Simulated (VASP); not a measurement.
# Si (Ia-3) in VASP: a series of runs

The runs below take Si through single point, relaxation of cell and atoms, with PBEsol.

Program: VASP 6.6.1. These are calculated values, not measurements. Logs are shortened: lines on timing, memory, paths and dates and some standing lists are left out, and cuts for length are marked.

### Step 1. The cell of the first run

It takes space group Ia-3 (No. 206, cubic). The conventional cell has a = 6.600 Å, b = 6.600 Å, c = 6.600 Å, α = 90.00°, β = 90.00°, γ = 90.00°. Si (site symmetry 3) has 4 Si at 2.34 to 2.37 Å within 3.1 Å.

### Step 2. Single point, PBEsol

The input, INCAR:

```
PREC = Accurate
ENCUT = 520
EDIFF = 1E-6
ISMEAR = -1
SIGMA = 0.05
LREAL = False
LASPH = True
NELM = 60
ALGO = Normal
ISIF = 2
LWAVE = False
LCHARG = False
GGA = PS
NBANDS = 26
```

The input, KPOINTS:

```
Automatic mesh
0
Gamma
  4 4 4
```

The input, POSCAR:

```
Si
1.0
   -3.3000220112      3.3000220112      3.3000220112
    3.3000220112     -3.3000220112      3.3000220112
    3.3000220112      3.3000220112     -3.3000220112
Si
8
Direct
    0.2047943732      0.2047943732      0.2047943732
    0.5000000000      0.0000000000      0.2952056268
    0.2952056268      0.5000000000      1.0000000000
    0.0000000000      0.2952056268      0.5000000000
    0.7952056268      0.7952056268      0.7952056268
    0.5000000000      1.0000000000      0.7047943732
    0.7047943732      0.5000000000      0.0000000000
    0.0000000000      0.7047943732      0.5000000000
```

Potentials or basis: VASP PAW PBE potentials, release 64 (Si).

Launch:

```console
$ cat potpaw_PBE.64/Si/POTCAR > POTCAR
$ mpirun -np 1 vasp_std > vasp.out
```

OUTCAR:

```text
PREC = Accurate
   ENCUT = 520
   EDIFF = 1E-6
   ISMEAR = -1
   LREAL = False
   LASPH = True
   NELM = 60
   ISIF = 2
   GGA = PS

 ion  position               nearest neighbor table
   1  0.205  0.205  0.205-   5 2.34   3 2.37   4 2.37   2 2.37
   2  0.500  0.000  0.295-   6 2.34   4 2.37   1 2.37   3 2.37
   3  0.295  0.500  0.000-   7 2.34   1 2.37   4 2.37   2 2.37
   4  0.000  0.295  0.500-   8 2.34   3 2.37   1 2.37   2 2.37
   5  0.795  0.795  0.795-   1 2.34   6 2.37   7 2.37   8 2.37
   6  0.500  0.000  0.705-   2 2.34   5 2.37   8 2.37   7 2.37
   7  0.705  0.500  0.000-   3 2.34   5 2.37   8 2.37   6 2.37
   8  0.000  0.705  0.500-   4 2.34   5 2.37   6 2.37   7 2.37

  LATTYP: Found a body centered cubic cell.
 ALAT       =     6.6000440224

  Lattice vectors:

 A1 = (  -3.3000220112,   3.3000220112,   3.3000220112)
 A2 = (   3.3000220112,  -3.3000220112,   3.3000220112)
 A3 = (   3.3000220112,   3.3000220112,  -3.3000220112)

Analysis of symmetry for initial positions (statically):
=====================================================================
 Subroutine PRICEL returns:
 Original cell was already a primitive cell.

 Routine SETGRP: Setting up the symmetry group for a
 body centered cubic supercell.

 Subroutine GETGRP returns: Found 24 space group operations
 (whereof  6 operations were pure point group operations)
 out of a pool of 48 trial point group operations.

The static configuration has the point symmetry S_6 .
 The point group associated with its full space group is T_h .

Analysis of symmetry for dynamics (positions and initial velocities):
=====================================================================
 Subroutine PRICEL returns:
 Original cell was already a primitive cell.

 Routine SETGRP: Setting up the symmetry group for a
 body centered cubic supercell.

 Subroutine GETGRP returns: Found 24 space group operations
 (whereof  6 operations were pure point group operations)
 out of a pool of 48 trial point group operations.

The dynamic configuration has the point symmetry S_6 .
 The point group associated with its full space group is T_h .

 Subroutine INISYM returns: Found 24 space group operations
 (whereof  6 operations are pure point group operations),
 and found     1 'primitive' translations

----------------------------------------------------------------------------------------
[... 92 lines left out ...]
   IBRION =     -1    ionic relax: 0-MD 1-quasi-New 2-CG
   NFREE  =      0    steps in history (QN), initial steepest desc. (CG)
   ISIF   =      2    stress and relaxation
   ISYM   =      2    0-nonsym 1-usesym 2-fastsym
   POTIM  = 0.5000    time-step for ionic-motion
   TEBEG  =    0.0;   TEEND  =   0.0 temperature during run
   PSTRESS=    0.0 pullay stress
   NELECT =      32.0000    total number of electrons
   NUPDOWN=      -1.0000    fix difference up-down
   EMIN   =  10.00;   EMAX   =-10.00  energy-range for DOS
   EFERMI =   0.00;   METHOD = LEGACY
   ISMEAR =    -1;   SIGMA  =   0.05  broadening in eV -4-tet -1-fermi 0-gaus
   EFERMI_NEDOS =   21; number of points for ismear=-14 and -15
   IALGO  =     38    algorithm
   IMIX   =      4    mixing-type and parameters
     AMIX     =   0.40;   BMIX     =  1.00
     AMIX_MAG =   1.60;   BMIX_MAG =  1.00
  volume/ion in A,a.u.               =      17.97       121.26
  Fermi-wavevector in a.u.,A,eV,Ry     =   0.992174  1.874938 13.393710  0.984410
  Thomas-Fermi vector in A             =   2.123968
   LORBIT       =      0    0 simple, 1 ext, 2 COOP (PROOUT), +10 PAW based schemes
   GGA     = PS    functional components
   LHFCALC =     F    Hartree Fock is set to
   AEXX    =    0.0000 exact exchange contribution
   IVDW    =     0    specifies the selected vdW correction
   LEPSILON=     F    determine dielectric tensor
   LRPA    =     F    only Hartree local field effects (RPA)
 non-spin polarized calculation
  energy-cutoff  :      520.00
  volume of cell :      143.75
 maximum number of plane-waves:      3925
 NGX is ok and might be reduce to    48
   NGX = 21   NGY = 21   NGZ = 21

 number of electron      31.9999999 magnetization

 Free energy of the ion-electron system (eV)
  ---------------------------------------------------
  ext. energy  EPLUGINS =         0.00000000
  ---------------------------------------------------
  free energy    TOTEN  =       -45.01518866 eV

  energy without entropy =      -45.00549766  energy(sigma->0) =      -45.01034316

 E-fermi :   7.3230     XC(G=0): -10.1434

 val. band max:        6.7614070649   @ k =   0.5000   0.5000   0.2500
 cond. band min:       7.4107729826   @ k =   0.5000   0.5000   0.2500
 fundamental gap:      0.6493659177
 Fermi energy:         7.3229870626

 k-point     1 :       0.0000    0.0000    0.0000
  band No.  band energies     occupation
      1      -5.5787      2.00000
      2      -1.1227      2.00000
      3      -0.7365      2.00000
      4      -0.7365      2.00000
      5      -0.7365      2.00000
      6       0.7364      2.00000
[... 221 lines left out ...]
     25      10.9173      0.00000
     26      10.9173      0.00000

------------------------ aborting loop because EDIFF is reached ----------------------------------------

  FORCE on cell =-STRESS in cart. coord.  units (eV):
  Direction    XX          YY          ZZ          XY          YZ          ZX
  --------------------------------------------------------------------------------------
  -------------------------------------------------------------------------------------
  Total        0.1343268      0.1343268      0.1343268      0.0000000      0.0000000      0.0000000
  in kB        1.4971408      1.4971408      1.4971408      0.0000000      0.0000000      0.0000000
  external PRESSURE =       1.4971408 kB  Pullay stress =       0.0000000 kB

 VOLUME and BASIS-vectors are now :
 -----------------------------------------------------------------------------
  energy-cutoff  :      520.00
  volume of cell :      143.75
      direct lattice vectors                 reciprocal lattice vectors
    -3.300022011  3.300022011  3.300022011     0.000000000  0.151514141  0.151514141
     3.300022011 -3.300022011  3.300022011     0.151514141  0.000000000  0.151514141
     3.300022011  3.300022011 -3.300022011     0.151514141  0.151514141  0.000000000

 POSITION                                       TOTAL-FORCE (eV/Angst)
 -----------------------------------------------------------------------------------
      0.67583      0.67583      0.67583         0.005998      0.005998      0.005998
     -0.67583      2.62420      0.67583        -0.005998     -0.005998      0.005998
      0.67583     -0.67583      2.62420         0.005998     -0.005998     -0.005998
      2.62420      0.67583     -0.67583        -0.005998      0.005998     -0.005998
      2.62420      2.62420      2.62420        -0.005998     -0.005998     -0.005998
      0.67583      3.97585     -0.67583         0.005998      0.005998     -0.005998
     -0.67583      0.67583      3.97585        -0.005998      0.005998      0.005998
      3.97585     -0.67583      0.67583         0.005998     -0.005998      0.005998
 -----------------------------------------------------------------------------------
    total drift:                               -0.000000     -0.000000      0.000000

  FREE ENERGIE OF THE ION-ELECTRON SYSTEM (eV)
  ---------------------------------------------------
  free  energy   TOTEN  =       -45.0151886563 eV

  energy  without entropy=      -45.0054976584  energy(sigma->0) =      -45.01034316
```

OSZICAR:

```text
N       E                     dE             d eps       ncg     rms          rms(c)
DAV:   1     0.576587558510E+02    0.57659E+02   -0.11994E+04   416   0.102E+03
DAV:   2    -0.409125616104E+02   -0.98571E+02   -0.88749E+02   524   0.146E+02
DAV:   3    -0.457152996802E+02   -0.48027E+01   -0.46992E+01   558   0.288E+01
DAV:   4    -0.457868542757E+02   -0.71555E-01   -0.71371E-01   532   0.444E+00
DAV:   5    -0.457880519493E+02   -0.11977E-02   -0.11965E-02   518   0.527E-01    0.974E+00
DAV:   6    -0.452077511530E+02    0.58030E+00   -0.35530E-01   516   0.249E+00    0.571E+00
DAV:   7    -0.450207179980E+02    0.18703E+00   -0.46553E-01   516   0.276E+00    0.650E-01
DAV:   8    -0.450152866296E+02    0.54314E-02   -0.67674E-02   482   0.123E+00    0.349E-01
DAV:   9    -0.450154593409E+02   -0.17271E-03   -0.25381E-03   530   0.272E-01    0.170E-01
DAV:  10    -0.450152275204E+02    0.23182E-03   -0.35543E-04   516   0.929E-02    0.662E-02
DAV:  11    -0.450151907038E+02    0.36817E-04   -0.23107E-04   512   0.623E-02    0.278E-02
DAV:  12    -0.450151897854E+02    0.91841E-06   -0.28780E-05   500   0.252E-02    0.180E-02
DAV:  13    -0.450151887699E+02    0.10155E-05   -0.11784E-06   298   0.511E-03    0.294E-03
DAV:  14    -0.450151886563E+02    0.11354E-06   -0.66976E-07   238   0.356E-03
   1 F= -.45015189E+02 E0= -.45010343E+02  d E =-.969100E-02
```

Wall time 23 s (1 thread of Intel Xeon 6975P-C (Granite Rapids), shared host); peak memory 0.29 GiB.

What came out:

- Free energy: -45.0152 eV
- Pressure: 0.1 GPa
- Largest force: 0.010 eV/Å
- Band gap on the k mesh: zero (band 16 reaches 7.48 eV, above the bottom of band 17 at 7.41 eV)

Forces on the atoms (eV/Å):
```
Si   0.006  0.006  0.006
Si  -0.006 -0.006  0.006
Si   0.006 -0.006 -0.006
Si  -0.006  0.006 -0.006
Si  -0.006 -0.006 -0.006
Si   0.006  0.006 -0.006
Si  -0.006  0.006  0.006
Si   0.006 -0.006  0.006
```

Levels at points of the mesh, in eV from the Fermi level:
| k point | band 12 | band 13 | band 14 | band 15 | band 16 | band 17 | band 18 | band 19 | band 20 | band 21 |
| --- | --- | --- | --- | --- | --- | --- | --- | --- | --- | --- |
| (0.00, 0.00, 0.00) | -4.29 | -4.29 | -1.56 | -1.56 | -0.90 | 1.61 | 1.61 | 1.61 | 3.67 | 3.67 |
| (0.50, 0.00, 0.00) | -2.75 | -2.23 | -2.23 | -1.41 | -1.41 | 0.25 | 0.25 | 1.92 | 1.92 | 2.04 |
| (0.50, 0.50, 0.50) | -2.74 | -2.74 | -0.75 | 0.16 | 0.16 | 0.16 | 2.78 | 2.78 | 2.78 | 2.86 |

Caveat: the PAW data sets were made with another functional, which shifts forces and pressure a little.

### Step 3. Single point, PBEsol

The input, INCAR:

```
PREC = Accurate ; ENCUT = 520
EDIFF = 1E-7 ; ISMEAR = -1
SIGMA = 0.05 ; LREAL = False
LASPH = True ; NELM = 100
ALGO = Normal ; ISIF = 2
LWAVE = False ; LCHARG = True
GGA = PS ; LELF = True
LVHAR = True ; NBANDS = 26
```

The input, KPOINTS:

```
regular mesh
0
Gamma
  6 6 6
```

POSCAR is that of step 2.

Potentials or basis: VASP PAW PBE potentials, release 64 (Si).

Launch:

```console
$ cat potpaw_PBE.64/Si/POTCAR > POTCAR
$ mpirun -np 1 vasp_std > vasp.out
```

Run time: 47 s. Hardware: 1 thread of Intel Xeon 6975P-C (Granite Rapids), shared host; peak memory 0.31 GiB.

It converged, with:

```yaml
Free_energy: -45.0164 eV
Pressure: 0.2 GPa
Largest_force: 0.026 eV/Å
Band_gap_on_the_k_mesh: zero (band 16 reaches 7.48 eV, above the bottom of band 17 at 7.27 eV)
```

Forces in eV/Å, atoms in the order of the input:
```
Si  -0.015 -0.015 -0.015
Si   0.015  0.015 -0.015
Si  -0.015  0.015  0.015
Si   0.015 -0.015  0.015
Si   0.015  0.015  0.015
Si  -0.015 -0.015  0.015
Si   0.015 -0.015 -0.015
Si  -0.015  0.015 -0.015
```

Levels at points of the mesh, in eV from the Fermi level:
```tsv
k point	band 12	band 13	band 14	band 15	band 16	band 17	band 18	band 19	band 20	band 21
(0.00, 0.00, 0.00)	-4.18	-4.18	-1.45	-1.45	-0.78	1.72	1.72	1.72	3.78	3.78
(0.50, 0.00, 0.00)	-2.64	-2.12	-2.12	-1.30	-1.30	0.35	0.35	2.03	2.03	2.15
(0.50, 0.50, 0.50)	-2.63	-2.63	-0.65	0.27	0.27	0.27	2.89	2.89	2.89	2.96
```

Caveat: the PAW data sets were made with another functional, which shifts forces and pressure a little.

[end of part 1 of 2]
